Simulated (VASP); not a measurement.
# Ca (P6_3/mmc) in VASP: single point with LDA

Aim: the single point of Ca with LDA.

Program: VASP 6.6.1. These are calculated values, not measurements. Logs are shortened: lines on timing, memory, paths and dates and some standing lists are left out, and cuts for length are marked.

### Step 1. The cell of the first run

Symmetry: P6_3/mmc, No. 194, hexagonal system. Conventional cell: a = 3.980 Å, b = 3.980 Å, c = 6.520 Å, α = 90.00°, β = 90.00°, γ = 120.00°. Within 5.2 Å of Ca (site symmetry -6m2) lie 12 Ca at 3.98 to 3.99 Å.

This isn't the form of Ca at room conditions, which is fcc.

### Step 2. Single point, LDA

File POSCAR:

```
Ca
1.0
    3.9800000000      0.0000000000      0.0000000000
   -1.9900000000      3.4467811071      0.0000000000
    0.0000000000      0.0000000000      6.5200000000
Ca
2
Direct
    0.6666666667      0.3333333333      0.7500000000
    0.3333333333      0.6666666667      0.2500000000
```

File INCAR.step1:

```
ALGO = Normal
EDIFF = 1E-6
ENCUT = 520
GGA = CA
ISIF = 2
ISMEAR = -1
LASPH = T
LCHARG = T
LREAL = F
LWAVE = F
NBANDS = 17
NELM = 60
PREC = Accurate
SIGMA = 0.05
```

File KPOINTS.step1:

```
k-points
0
Gamma
  12 12 6
```

File INCAR.step2:

```
ALGO = Normal
EDIFF = 1E-6
ENCUT = 520
GGA = CA
ICHARG = 11
ISIF = 2
ISMEAR = -5
LASPH = T
LCHARG = F
LORBIT = 11
LREAL = F
LWAVE = F
NEDOS = 2001
NELM = 60
PREC = Accurate
SIGMA = 0.05
```

File KPOINTS.step2:

```
k-points
0
Gamma
  18 18 9
```

Potentials or basis: VASP PAW LDA potentials, release 64 (Ca_sv).

Run with:

```
> cat potpaw_LDA.64/Ca_sv/POTCAR > POTCAR
> cp INCAR.step1 INCAR
> cp KPOINTS.step1 KPOINTS
> mpirun -np 1 vasp_std > vasp.out
> cp INCAR.step2 INCAR
> cp KPOINTS.step2 KPOINTS
> mpirun -np 1 vasp_std > vasp.out
```

OUTCAR:

```text
EDIFF = 1E-6
   ENCUT = 520
   GGA = CA
   ICHARG = 11
   ISIF = 2
   ISMEAR = -5
   LASPH = T
   LORBIT = 11
   LREAL = F
   NELM = 60
   PREC = Accurate

 ion  position               nearest neighbor table
   1  0.667  0.333  0.750-
   2  0.333  0.667  0.250-

  LATTYP: Found a hexagonal cell.
 ALAT       =     3.9800000000
 C/A-ratio  =     1.6381909548

  Lattice vectors:

 A1 = (   3.9800000000,   0.0000000000,   0.0000000000)
 A2 = (  -1.9900000000,   3.4467811071,   0.0000000000)
 A3 = (   0.0000000000,   0.0000000000,   6.5200000000)

Analysis of symmetry for initial positions (statically):
=====================================================================
 Subroutine PRICEL returns:
 Original cell was already a primitive cell.

 Routine SETGRP: Setting up the symmetry group for a
 hexagonal supercell.

 Subroutine GETGRP returns: Found 24 space group operations
 (whereof 12 operations were pure point group operations)
 out of a pool of 24 trial point group operations.

The static configuration has the point symmetry D_3d.
 The point group associated with its full space group is D_6h.

Analysis of symmetry for dynamics (positions and initial velocities):
=====================================================================
 Subroutine PRICEL returns:
 Original cell was already a primitive cell.

 Routine SETGRP: Setting up the symmetry group for a
 hexagonal supercell.

 Subroutine GETGRP returns: Found 24 space group operations
 (whereof 12 operations were pure point group operations)
 out of a pool of 24 trial point group operations.

The dynamic configuration has the point symmetry D_3d.
 The point group associated with its full space group is D_6h.

 Subroutine INISYM returns: Found 24 space group operations
 (whereof 12 operations are pure point group operations),
 and found     1 'primitive' translations

----------------------------------------------------------------------------------------

                                     Primitive cell

  volume of cell :      89.4426

  direct lattice vectors                    reciprocal lattice vectors
     3.980000000  0.000000000  0.000000000     0.251256281  0.145062882  0.000000000
    -1.990000000  3.446781107  0.000000000     0.000000000  0.290125763  0.000000000
     0.000000000  0.000000000  6.520000000     0.000000000  0.000000000  0.153374233

[... 100 lines left out ...]
   ISMEAR =    -5;   SIGMA  =   0.05  broadening in eV -4-tet -1-fermi 0-gaus
   EFERMI_NEDOS =   21; number of points for ismear=-14 and -15
   IALGO  =     38    algorithm
   IMIX   =      4    mixing-type and parameters
     AMIX     =   0.40;   BMIX     =  1.00
     AMIX_MAG =   1.60;   BMIX_MAG =  1.00
  volume/ion in A,a.u.               =      44.72       301.79
  Fermi-wavevector in a.u.,A,eV,Ry     =   0.993657  1.877740 13.433783  0.987355
  Thomas-Fermi vector in A             =   2.125555
   LORBIT       =     11    0 simple, 1 ext, 2 COOP (PROOUT), +10 PAW based schemes
   GGA     = CA    functional components
   LHFCALC =     F    Hartree Fock is set to
   AEXX    =    0.0000 exact exchange contribution
   IVDW    =     0    specifies the selected vdW correction
   LEPSILON=     F    determine dielectric tensor
   LRPA    =     F    only Hartree local field effects (RPA)
 non-spin polarized calculation
 Fermi weights with tetrahedron method with Bloechl corrections
  energy-cutoff  :      520.00
  volume of cell :       89.44
 maximum number of plane-waves:      2448
 NGX is ok and might be reduce to    30

 number of electron      20.0000006 magnetization

 Free energy of the ion-electron system (eV)
  ---------------------------------------------------
  ext. energy  EPLUGINS =         0.00000000
  ---------------------------------------------------
  free energy    TOTEN  =        -4.29962380 eV

  energy without entropy =       -4.29962380  energy(sigma->0) =       -4.29962380

 E-fermi :   1.6260     XC(G=0):  -7.7778

 val. band max:        1.6991352350   @ k =   0.3889  -0.0000   0.0000
 cond. band min:       1.5576895734   @ k =   0.2778   0.0000   0.0000
 fundamental gap:     -0.1414456616
 Fermi energy:         1.6259803337

 k-point     1 :       0.0000    0.0000    0.0000
  band No.  band energies     occupation
      1     -40.1315      2.00000
      2     -40.1207      2.00000
      3     -21.4587      2.00000
      4     -21.3649      2.00000
      5     -21.3649      2.00000
      6     -21.3488      2.00000
      7     -21.3488      2.00000
      8     -21.3435      2.00000
      9      -2.3556      2.00000
     10       0.5317      2.00000
     11       1.4130      2.30693
     12       3.6763      0.00000
     13       3.6929      0.00000
     14       3.7039      0.00000
[... 377 lines left out ...]
      1     -40.1204      2.00000
      2     -40.1168      2.00000
      3     -21.4490      2.00000
      4     -21.4323      2.00000
      5     -21.4081      2.00000
      6     -21.3963      2.00000
      7     -21.3718      2.00000
      8     -21.3705      2.00000
      9       0.2313      2.00000
     10       1.3172      2.07014
     11       1.8399      0.00000
     12       1.9356      0.00000
     13       2.9309      0.00000
     14       3.3478      0.00000

 [... further k-points ...]

------------------------ aborting loop because EDIFF is reached ----------------------------------------

  FORCE on cell =-STRESS in cart. coord.  units (eV):
  Direction    XX          YY          ZZ          XY          YZ          ZX
  --------------------------------------------------------------------------------------
  -------------------------------------------------------------------------------------
  Total       -1.3518709     -1.3518709     -1.2834288      0.0000000      0.0000000      0.0000000
  in kB      -24.2159459    -24.2159459    -22.9899479      0.0000000      0.0000000      0.0000000
  external PRESSURE =     -23.8072799 kB  Pullay stress =       0.0000000 kB

 VOLUME and BASIS-vectors are now :
 -----------------------------------------------------------------------------
  energy-cutoff  :      520.00
  volume of cell :       89.44
      direct lattice vectors                 reciprocal lattice vectors
     3.980000000  0.000000000  0.000000000     0.251256281  0.145062882  0.000000000
    -1.990000000  3.446781107  0.000000000     0.000000000  0.290125763  0.000000000
     0.000000000  0.000000000  6.520000000     0.000000000  0.000000000  0.153374233

 POSITION                                       TOTAL-FORCE (eV/Angst)
 -----------------------------------------------------------------------------------
      1.99000      1.14893      4.89000         0.000000      0.000000      0.000000
     -0.00000      2.29785      1.63000        -0.000000      0.000000      0.000000
 -----------------------------------------------------------------------------------
    total drift:                                0.000000     -0.000000      0.000000

  FREE ENERGIE OF THE ION-ELECTRON SYSTEM (eV)
  ---------------------------------------------------
  free  energy   TOTEN  =        -4.2996238035 eV

  energy  without entropy=       -4.2996238035  energy(sigma->0) =       -4.29962380

 total charge

# of ion       s       p       d       tot
------------------------------------------
    1        2.089   5.819   0.160   8.068
    2        2.089   5.819   0.160   8.068
--------------------------------------------------
tot          4.177  11.638   0.320  16.135
```

OUTCAR.step1:

```text
EDIFF = 1E-6
   ENCUT = 520
   GGA = CA
   ISIF = 2
   ISMEAR = -1
[... 704 lines left out ...]
 -----------------------------------------------------------------------------------
      1.99000      1.14893      4.89000        -0.000000     -0.000000      0.000000
     -0.00000      2.29785      1.63000         0.000000      0.000000      0.000000
 -----------------------------------------------------------------------------------
    total drift:                                0.000000     -0.000000      0.000000

  FREE ENERGIE OF THE ION-ELECTRON SYSTEM (eV)
  ---------------------------------------------------
  free  energy   TOTEN  =        -4.3096345408 eV

  energy  without entropy=       -4.2898719686  energy(sigma->0) =       -4.29975325
```

Wall time 4.3 min (1 thread of Intel Xeon Platinum 8259CL at 2.50GHz (Skylake/Cascade Lake), shared host); peak memory 0.32 GiB.

Results:

* Valence electrons inside the program's atomic spheres: Ca 8.07

Caveat: tetrahedron occupations give inexact forces and stress in metals.
